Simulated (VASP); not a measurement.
# MnCoGe (P6_3/mmc) in VASP: single point with BLYP+D3(BJ)

Aim: the single point of MnCoGe with BLYP+D3(BJ).

Program: VASP 6.6.1. These are calculated values, not measurements. Logs are shortened: lines on timing, memory, paths and dates and some standing lists are left out, and cuts for length are marked.

## (1) The cell of the first run

Symmetry: P6_3/mmc, No. 194, hexagonal system. The conventional cell has a = 4.045 Å, b = 4.045 Å, c = 5.061 Å, α = 90.00°, β = 90.00°, γ = 120.00°. Mn (site symmetry -3m) has 2 Mn at 2.53 Å and 6 Co at 2.66 Å and 6 Ge at 2.66 Å within 3.3 Å. Co (site symmetry -6m2) has 5 Ge at 2.34 to 2.53 Å and 6 Mn at 2.66 Å within 3.1 Å. Within 3.1 Å of Ge (site symmetry -6m2) lie 5 Co at 2.34 to 2.53 Å and 6 Mn at 2.66 Å.

## (2) Single point, BLYP+D3(BJ), collinear spin, ferromagnetic start

Contents of INCAR:

```
PREC     = Accurate       # precision mode
ENCUT    = 600            # plane-wave cutoff, eV
EDIFF    = 1E-6           # SCF threshold, eV
ISMEAR   = -1             # smearing method
SIGMA    = 0.1            # smearing width, eV
LREAL    = F              # projectors in reciprocal space
LASPH    = T              # aspherical terms in the spheres
NELM     = 200            # most SCF steps
ALGO     = Normal         # electronic algorithm
ISIF     = 2              # what is computed and relaxed
LWAVE    = F              # write WAVECAR
LCHARG   = F              # write CHGCAR
ISPIN    = 2              # spin polarisation
MAGMOM   = 4 4 2.5 2.5 0 0 # initial moments
LORBIT   = 11             # projections on sites
LMAXMIX  = 4              # l up to which the mixer works
GGA      = B5             # functional
ALDAX    = 1.0          
AGGAX    = 1.0          
AGGAC    = 1.0          
ALDAC    = 0.0          
IVDW     = 12             # dispersion correction
VDW_S6   = 1.0          
VDW_S8   = 2.6996       
VDW_A1   = 0.4298       
VDW_A2   = 4.2359       
NBANDS   = 49             # bands
GGA_COMPAT= F
```

Contents of KPOINTS:

```
Automatic mesh
0
Gamma
  8 8 6
```

Contents of POSCAR:

```
MnCoGe
1.0
    4.0453985730      0.0000000000      0.0000000000
   -2.0226992865      3.5034179326      0.0000000000
    0.0000000000      0.0000000000      5.0610486921
Mn Co Ge
2 2 2
Direct
    0.0000000000      0.0000000000      0.0000000000
    0.0000000000      0.0000000000      0.5000000000
    0.3333333333      0.6666666667      0.7500000000
    0.6666666667      0.3333333333      0.2500000000
    0.6666666667      0.3333333333      0.7500000000
    0.3333333333      0.6666666667      0.2500000000
```

Potentials or basis: VASP PAW PBE potentials, release 64 (Mn_pv, Co, Ge_d).

Command:

```
$ cat potpaw_PBE.64/Mn_pv/POTCAR potpaw_PBE.64/Co/POTCAR potpaw_PBE.64/Ge_d/POTCAR > POTCAR
$ mpirun -np 1 vasp_std > vasp.out
```

OUTCAR:

```text
PREC = Accurate
   ENCUT = 600
   EDIFF = 1E-6
   ISMEAR = -1
   LREAL = F
   LASPH = T
   NELM = 200
   ISIF = 2
   ISPIN = 2
   LORBIT = 11
   GGA = B5
   IVDW = 12
 IVDW          = 12

 ion  position               nearest neighbor table
   1  0.000  0.000  0.000-   2 2.53   2 2.53   4 2.66   5 2.66   6 2.66   3 2.66   3 2.66   6 2.66
                             4 2.66   5 2.66   4 2.66   5 2.66   3 2.66   6 2.66
   2  0.000  0.000  0.500-   1 2.53   1 2.53   4 2.66   5 2.66   6 2.66   3 2.66   3 2.66   6 2.66
                             4 2.66   5 2.66   4 2.66   5 2.66   3 2.66   6 2.66
   3  0.333  0.667  0.750-   5 2.34   5 2.34   5 2.34   6 2.53   6 2.53   1 2.66   2 2.66   2 2.66
                             1 2.66   2 2.66   1 2.66
   4  0.667  0.333  0.250-   6 2.34   6 2.34   6 2.34   5 2.53   5 2.53   1 2.66   2 2.66   1 2.66
                             2 2.66   1 2.66   2 2.66
   5  0.667  0.333  0.750-   3 2.34   3 2.34   3 2.34   4 2.53   4 2.53   1 2.66   2 2.66   1 2.66
                             2 2.66   1 2.66   2 2.66
   6  0.333  0.667  0.250-   4 2.34   4 2.34   4 2.34   3 2.53   3 2.53   1 2.66   2 2.66   2 2.66
                             1 2.66   2 2.66   1 2.66

  LATTYP: Found a hexagonal cell.
 ALAT       =     4.0453985730
 C/A-ratio  =     1.2510630537

  Lattice vectors:

 A1 = (   4.0453985730,   0.0000000000,   0.0000000000)
 A2 = (  -2.0226992865,   3.5034179326,   0.0000000000)
 A3 = (   0.0000000000,   0.0000000000,   5.0610486921)

Analysis of symmetry for initial positions (statically):
=====================================================================
 Subroutine PRICEL returns:
 Original cell was already a primitive cell.

 Routine SETGRP: Setting up the symmetry group for a
 hexagonal supercell.

 Subroutine GETGRP returns: Found 24 space group operations
 (whereof 12 operations were pure point group operations)
 out of a pool of 24 trial point group operations.

The static configuration has the point symmetry D_3d.
 The point group associated with its full space group is D_6h.

Analysis of symmetry for dynamics (positions and initial velocities):
=====================================================================
 Subroutine PRICEL returns:
 Original cell was already a primitive cell.

 Routine SETGRP: Setting up the symmetry group for a
 hexagonal supercell.

 Subroutine GETGRP returns: Found 24 space group operations
 (whereof 12 operations were pure point group operations)
 out of a pool of 24 trial point group operations.

The dynamic configuration has the point symmetry D_3d.
 The point group associated with its full space group is D_6h.

Analysis of structural, dynamic, and magnetic symmetry:
=====================================================================
 Subroutine PRICEL returns:
 Original cell was already a primitive cell.

[... 159 lines left out ...]
  ext. energy  EPLUGINS =         0.00000000
  ---------------------------------------------------
  free energy    TOTEN  =       -35.51629253 eV

  energy without entropy =      -35.35872940  energy(sigma->0) =      -35.43751096

 E-fermi :  10.8173     XC(G=0): -12.7223

 val. band max:       10.8048188794   @ k =   0.2500   0.0000   0.0000
 cond. band min:      10.8191549549   @ k =   0.3750   0.0000   0.0000
 fundamental gap:      0.0143360755
 Fermi energy:        10.8173204644

 spin component 1

 k-point     1 :       0.0000    0.0000    0.0000
  band No.  band energies     occupation
      1     -38.2891      1.00000
      2     -38.2891      1.00000
      3     -38.2545      1.00000
      4     -38.2545      1.00000
      5     -38.1608      1.00000
      6     -37.8382      1.00000
[... 1213 lines left out ...]
     47      18.9876      0.00000
     48      19.8588      0.00000

 [... further k-points ...]

 spin component 2

 k-point     1 :       0.0000    0.0000    0.0000
  band No.  band energies     occupation
      1     -35.7840      1.00000
      2     -35.5407      1.00000
      3     -35.5407      1.00000
      4     -35.5012      1.00000
      5     -35.5012      1.00000
      6     -35.4275      1.00000
[... 1213 lines left out ...]
     47      19.3139      0.00000
     48      20.0853      0.00000

 [... further k-points ...]

 [bands above 48 left out]

------------------------ aborting loop because EDIFF is reached ----------------------------------------

 Edisp (eV)   -5.80319

 E8    (eV) :    -4.3090

  FORCE on cell =-STRESS in cart. coord.  units (eV):
  Direction    XX          YY          ZZ          XY          YZ          ZX
  --------------------------------------------------------------------------------------
  -------------------------------------------------------------------------------------
  Total       0.20311     0.20311     0.05413     0.00000     0.00000     0.00000
  in kB       4.53681     4.53681     1.20918     0.00000     0.00000     0.00000
  external pressure =        3.43 kB  Pullay stress =        0.00 kB

 VOLUME and BASIS-vectors are now :
 -----------------------------------------------------------------------------
  energy-cutoff  :      600.00
  volume of cell :       71.73
      direct lattice vectors                 reciprocal lattice vectors
     4.045398573  0.000000000  0.000000000     0.247194431  0.142717772  0.000000000
    -2.022699286  3.503417933  0.000000000     0.000000000  0.285435543  0.000000000
     0.000000000  0.000000000  5.061048692     0.000000000  0.000000000  0.197587508

 POSITION                                       TOTAL-FORCE (eV/Angst)
 -----------------------------------------------------------------------------------
      0.00000      0.00000      0.00000         0.000000      0.000000     -0.000000
      0.00000      0.00000      2.53052         0.000000      0.000000     -0.000000
     -0.00000      2.33561      3.79579        -0.000000     -0.000000      0.000000
      2.02270      1.16781      1.26526         0.000000      0.000000      0.000000
      2.02270      1.16781      3.79579        -0.000000      0.000000      0.000000
     -0.00000      2.33561      1.26526         0.000000      0.000000     -0.000000
 -----------------------------------------------------------------------------------
    total drift:                               -0.000000      0.000000      0.000000

  FREE ENERGIE OF THE ION-ELECTRON SYSTEM (eV)
  ---------------------------------------------------
  free  energy   TOTEN  =       -41.3194794537 eV

  energy  without entropy=      -41.1619163196  energy(sigma->0) =      -41.24069789

 total charge

# of ion       s       p       d       tot
------------------------------------------
    1        0.299   6.295   5.194  11.788
    2        0.299   6.295   5.194  11.788
    3        0.445   0.512   7.554   8.511
    4        0.445   0.512   7.554   8.511
    5        1.105   1.350  10.119  12.575
    6        1.105   1.350  10.119  12.575
--------------------------------------------------
tot          3.699  16.314  45.734  65.747

 magnetization (x)

# of ion       s       p       d       tot
------------------------------------------
    1        0.011   0.016   2.486   2.513
    2        0.011   0.016   2.486   2.513
    3       -0.015  -0.015   0.434   0.404
    4       -0.015  -0.015   0.434   0.404
    5       -0.008  -0.087   0.012  -0.083
    6       -0.008  -0.087   0.012  -0.083
--------------------------------------------------
tot         -0.023  -0.171   5.862   5.668
```

OSZICAR:

```text
N       E                     dE             d eps       ncg     rms          rms(c)
DAV:   1     0.814218268940E+03    0.81422E+03   -0.36727E+04 10041   0.382E+03
DAV:   2     0.956799827508E+02   -0.71854E+03   -0.68060E+03  7840   0.795E+02
DAV:   3    -0.301490385196E+02   -0.12583E+03   -0.11930E+03  7947   0.242E+02
DAV:   4    -0.373396862314E+02   -0.71906E+01   -0.71290E+01  8952   0.635E+01
DAV:   5    -0.375248368213E+02   -0.18515E+00   -0.18507E+00  9262   0.109E+01    0.253E+01
DAV:   6    -0.370624763910E+02    0.46236E+00   -0.26858E+01  8647   0.466E+01    0.164E+01
DAV:   7    -0.377064065214E+02   -0.64393E+00   -0.10264E+01  8818   0.431E+01    0.188E+01
DAV:   8    -0.357194576116E+02    0.19869E+01   -0.61436E+00  9169   0.337E+01    0.666E+00
DAV:   9    -0.355309297210E+02    0.18853E+00   -0.59813E-01 10170   0.858E+00    0.217E+00
DAV:  10    -0.355164202106E+02    0.14510E-01   -0.12453E-01  8729   0.300E+00    0.120E+00
DAV:  11    -0.355156869090E+02    0.73330E-03   -0.17960E-02  9136   0.128E+00    0.449E-01
DAV:  12    -0.355162289332E+02   -0.54202E-03   -0.28471E-03  9913   0.518E-01    0.232E-01
DAV:  13    -0.355163176029E+02   -0.88670E-04   -0.38601E-04  9617   0.145E-01    0.115E-01
DAV:  14    -0.355162908062E+02    0.26797E-04   -0.11268E-04  8981   0.132E-01    0.275E-02
DAV:  15    -0.355162932452E+02   -0.24390E-05   -0.13261E-05  7025   0.224E-02    0.125E-02
DAV:  16    -0.355162925312E+02    0.71403E-06   -0.15551E-06  5222   0.111E-02
   1 F= -.41319479E+02 E0= -.41240698E+02  d E =-.157563E+00  mag=     5.7561
```

stdout:

```text
POSCAR found type information on POSCAR MnCoGe
 POSCAR found :  3 types and       6 ions
 scaLAPACK will be used
 -----------------------------------------------------------------------------
|                                                                             |
|                                                                             |
|     You enforced a specific xc type in the INCAR file but a different       |
|     I HOPE YOU KNOW WHAT YOU ARE DOING!                                     |
|                                                                             |
 -----------------------------------------------------------------------------

 LDA part: xc-table for (Slater(with rela. corr.)+VWN5), standard interpolation
 POSCAR, INCAR and KPOINTS ok, starting setup
 FFT: planning ... GRIDC
 FFT: planning ... GRID_SOFT
 FFT: planning ... GRID
 WAVECAR not read
 entering main loop
```

Wall time 5.1 min (1 thread of Intel Xeon Platinum 8259CL at 2.50GHz (Skylake/Cascade Lake), shared host); peak memory 0.41 GiB.

What came out:

| Quantity | Value |
| --- | --- |
| Free energy | -41.3195 eV |
| Pressure | 0.3 GPa |
| Net moment | 5.76 μB per cell |
| Site moments | Mn +2.51; Co +0.40; Ge -0.08 μB |
| Valence electrons inside the program's atomic spheres | Mn 11.79; Co 8.51; Ge 12.57 |
| Dispersion energy per atom | -0.967 eV |

Levels at points of the mesh, in eV from the Fermi level:
Spin up:
| k point | band 35 | band 36 | band 37 | band 38 | band 39 | band 40 | band 41 | band 42 | band 43 | band 44 |
| --- | --- | --- | --- | --- | --- | --- | --- | --- | --- | --- |
| (0.00, 0.00, 0.00) | -0.97 | -0.57 | -0.07 | -0.07 | 1.03 | 2.36 | 3.01 | 3.31 | 3.31 | 3.33 |
| (0.50, 0.00, 0.00) | -1.02 | -1.02 | -1.01 | -0.94 | -0.47 | -0.11 | 0.15 | 1.10 | 2.38 | 3.97 |
| (0.00, 0.00, 0.50) | -0.67 | -0.67 | -0.67 | -0.67 | 1.57 | 1.57 | 3.66 | 3.66 | 3.66 | 3.66 |
| (0.50, 0.00, 0.50) | -1.18 | -1.18 | -1.00 | -1.00 | -0.34 | -0.34 | 1.55 | 1.55 | 3.05 | 3.05 |
Spin down:
```csv
k point,band 31,band 32,band 33,band 34,band 35,band 36
"(0.00, 0.00, 0.00)",-0.42,-0.09,0.57,0.57,1.30,1.30
"(0.50, 0.00, 0.00)",-1.11,-0.65,-0.54,-0.51,-0.23,0.60
"(0.00, 0.00, 0.50)",0.12,0.12,0.12,0.12,0.89,0.89
"(0.50, 0.00, 0.50)",-1.13,-1.13,0.11,0.11,0.66,0.66
```

Caveat: the PAW data sets were made with another functional, which shifts forces and pressure a little.
